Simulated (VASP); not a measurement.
# A VASP study of ZrO2 (rev-vdW-DF2): structure first, properties next, part 2 of 2

Aim: relax ZrO2, then compute properties on the relaxed cell. The start is a cell from a database of measured crystal structures.

VASP 6.6.1; rev-vdW-DF2; plane waves and PAW (Zr_sv, O).

So far. Step 12 (Volume scan with rev-vdW-DF2 (run 6)): The run ends at a pressure of -8.91 GPa.

### 13. Volume scan with rev-vdW-DF2 (run 7)

A prediction first. A parabola through the 6 pressures of evenly scaled cells so far, P = -0.07 -246.1 t +539 t² GPa with t = ln(V/V₁) and V₁ the volume at scale 1, gives -12.59 GPa at t = +0.0583.

File INCAR:

```
SYSTEM = ZrO2
PREC = Accurate
ENCUT = 520
EDIFF = 1E-06
NELM = 100
ISMEAR = 0
SIGMA = 0.05
LREAL = .FALSE.
ALGO = Normal
GGA = MK
AGGAC = 0
LUSE_VDW = .TRUE.
PARAM1 = 0.1234
PARAM2 = 0.711357
ZAB_VDW = -1.8867
LASPH = .TRUE.
NBANDS = 18
LORBIT = 11
LWAVE = .FALSE.
LCHARG = .FALSE.
KPAR = 2
ISIF = 2
```

File POSCAR:

```
ZrO2
1.0
    0.0000000000      2.5984292881      2.5984292881
    2.5984292881      0.0000000000      2.5984292881
    2.5984292881      2.5984292881      0.0000000000
Zr O
1 2
Direct
    0.0000000000      0.0000000000      0.0000000000
    0.2500000000      0.2500000000      0.2500000000
    0.7500000000      0.7500000000      0.7500000000
```

File KPOINTS:

```
Automatic mesh
0
Gamma
7 7 7
0 0 0
```

The projector-augmented-wave data sets are Zr_sv and O (PBE family, release 64).

Launch:

```console
$ mpirun -np 2 vasp_std
```

The job ended after 49 s (2 MPI ranks of Intel Xeon Platinum 8488C (Sapphire Rapids), shared host; peak memory 0.63 GiB; 96 s of CPU time).

The pressure falls from -8.91 to -12.72 GPa. The parabola predicted -12.59 GPa, +0.14 GPa off.

### 14. The series together

Times are for 2 MPI ranks of Intel Xeon Platinum 8488C (Sapphire Rapids), shared host. The series side by side:

| no. | volume scale | energy above the lowest point (meV/atom) | pressure (GPa) | gap on the k-mesh (eV) | time | memory (GiB) |
| --- | --- | --- | --- | --- | --- | --- |
| 1 | 0.94 | 34.72 | 17.23 | 3.595 | 46 s | 0.62 |
| 2 | 0.96 | 15.05 | 10.85 | 3.536 | 51 s | 0.62 |
| 3 | 0.98 | 3.75 | 5.111 | 3.477 | 53 s | 0.63 |
| 4 | 1 | 0 | -0.06474 | 3.419 | 54 s | 0.63 |
| 5 | 1.02 | 2.97 | -4.716 | 3.361 | 51 s | 0.63 |
| 6 | 1.04 | 12.1 | -8.913 | 3.304 | 41 s | 0.63 |
| 7 | 1.06 | 26.71 | -12.72 | 3.247 | 49 s | 0.63 |

### 15. Fit for rev-vdW-DF2

This step: Birch-Murnaghan fit, rev-vdW-DF2; plane waves and PAW (VASP 6.6.1).

This step runs nothing: it gathers the runs above.

Numbers from this step:

```
pressure derivative of the bulk modulus : 4.228
r.m.s. error of the fit                 : 8.45e-6 eV/atom
minimum inside the sampled range        : yes
bulk modulus                            : 245.0 GPa
equilibrium volume of the fit           : 11.04 Å³/atom
```

Energy above the fitted minimum against volume:

| volume (Å³/atom) | energy above the fitted minimum (eV/atom) |
| --- | --- |
| 10.372 | 0.0347 |
| 10.593 | 0.0151 |
| 10.813 | 0.00377 |
| 11.034 | 2.3e-5 |
| 11.255 | 0.00300 |
| 11.475 | 0.0121 |
| 11.696 | 0.0267 |

The fitted volume lies +0.08 % from the relaxed one.

### 16. Field gradients at the nuclei (rev-vdW-DF2)

This step: rev-vdW-DF2; plane waves and PAW (Zr_sv, O) (VASP 6.6.1).

Field gradients probe how far the charge around each nucleus departs from cubic symmetry; LASPH keeps the non-spherical terms inside the spheres.

Changes to INCAR since step 13:

```diff
@@ -3,3 +3,3 @@
 ENCUT = 520
-EDIFF = 1E-06
+EDIFF = 1E-07
 NELM = 100
@@ -21,2 +21,2 @@
 KPAR = 2
-ISIF = 2
+LEFG = .TRUE.
```

File POSCAR:

```
ZrO2
1.0
    0.0000000000      2.5484470487      2.5484470487
    2.5484470487      0.0000000000      2.5484470487
    2.5484470487      2.5484470487      0.0000000000
Zr O
1 2
Direct
    0.0000000000      0.0000000000      0.0000000000
    0.2500000000      0.2500000000      0.2500000000
    0.7500000000      0.7500000000      0.7500000000
```

KPOINTS is that of step 13.

Launch:

```console
$ mpirun -np 2 vasp_std
```

Wall time 52 s (2 MPI ranks); peak memory 0.63 GiB.

This step gave:

```yaml
free_energy_toten: -23.94 eV
fermi_energy: 7.309 eV
pressure: -0.07565 GPa
gap_on_the_k_mesh: 3.418 eV
least_direct_gap_on_the_k_mesh: 3.866 eV
```

Electric field gradients, by row:

| atom | Vxx (V/Å²) | Vyy (V/Å²) | Vzz (V/Å²) | asymmetry |
| --- | --- | --- | --- | --- |
| Zr1 | 0 | 0 | 0 | - |
| O2 | 0.001 | 0.001 | -0.003 | - |
| O3 | 0.001 | 0.001 | -0.003 | - |

All gradients vanish within the noise.

The run ends at a pressure of -0.08 GPa.

### 17. A single point (rev-vdW-DF2), changed input

A single point gives energy, forces and stress at these settings. Some settings are moved from the usual, to see what they do.

Changes to INCAR since step 16:

```diff
@@ -3,3 +3,3 @@
 ENCUT = 520
-EDIFF = 1E-07
+EDIFF = 1E-06
 NELM = 100
@@ -21,2 +21,4 @@
 KPAR = 2
-LEFG = .TRUE.
+ISIF = 2
+BMIX = 3
+ADDGRID = .TRUE.
```

POSCAR is that of step 16.

KPOINTS is that of step 16.

Launch:

```console
$ mpirun -np 2 vasp_std
```

Elapsed: 85 s, on 2 MPI ranks; peak memory 0.71 GiB; 2.8 min of CPU time.

BMIX acts on the way to self-consistency or on speed; a fully converged result doesn't depend on them, though slow mixing can meet EDIFF with the stress still off.

Numbers from this step:

| Property | Result |
| --- | --- |
| SCF cycles | 20 |
| pressure | -0.1241 GPa |
| gap on the k-mesh | 3.417 eV |
| least direct gap on the k-mesh | 3.865 eV |

Against the sound run “volume scan with rev-vdW-DF2”, the energy at zero smearing moves by -0.0 meV an atom, the pressure by -0.06 GPa and the gap by -0.00 eV.

### 18. Outcome

```
relaxed volume                                             : 11.03 Å³/atom
relaxed conventional cell a, b, c                          : 5.097, 5.097, 5.097 Å
space group after relaxing, within 0.02 Å                  : Fm-3m (No. 225)
band gap                                                   : 3.33 eV, indirect (least direct gap of that run 3.74 eV)
gap among the points of the DOS mesh alone, an upper bound : 3.33 eV
bulk modulus from the fit                                  : 245 GPa
volume from the fit                                        : 11.0 Å³/atom
largest field gradient Vzz                                 : zero within the noise on all sites
```

**Reading.** With rev-vdW-DF2, ZrO2 relaxes to 11.03 Å³/atom in space group Fm-3m (held by the symmetry of the run), has an indirect gap of 3.33 eV and has a bulk modulus of 245 GPa. Against the listed cell the volume lies -2.7 %. Band structure (rev-vdW-DF2): The path shows an indirect gap of 3.33 eV (valence top at X, conduction bottom at Γ). The least direct gap is 3.74 eV. Semilocal functionals usually underestimate gaps. Spin-orbit coupling is left out; it would split some degenerate bands. No search among competing phases was made, and a listed structure need not be the one stable at ambient conditions. All values are for a static lattice at zero temperature.

[Lines on the potential files, build, host, timing and source positions are cut from VASP's logs without a mark.]

[Logs are printed without paths, hosts, clocks, repeated set-up lines and the standing remarks that a program may print on its own settings, such as how far it seeks lower states.]

[Hosts, paths, dates, database ids (printed as entryN), source tags and the programs' standing remarks are cut or masked in the printed files.]

[A measured line is paired with the nearest computed mode of its activity, which favours agreement.]

[In band tables of VASP the shares of atoms and orbitals are scaled to a sum of 1 inside the atoms' spheres.]
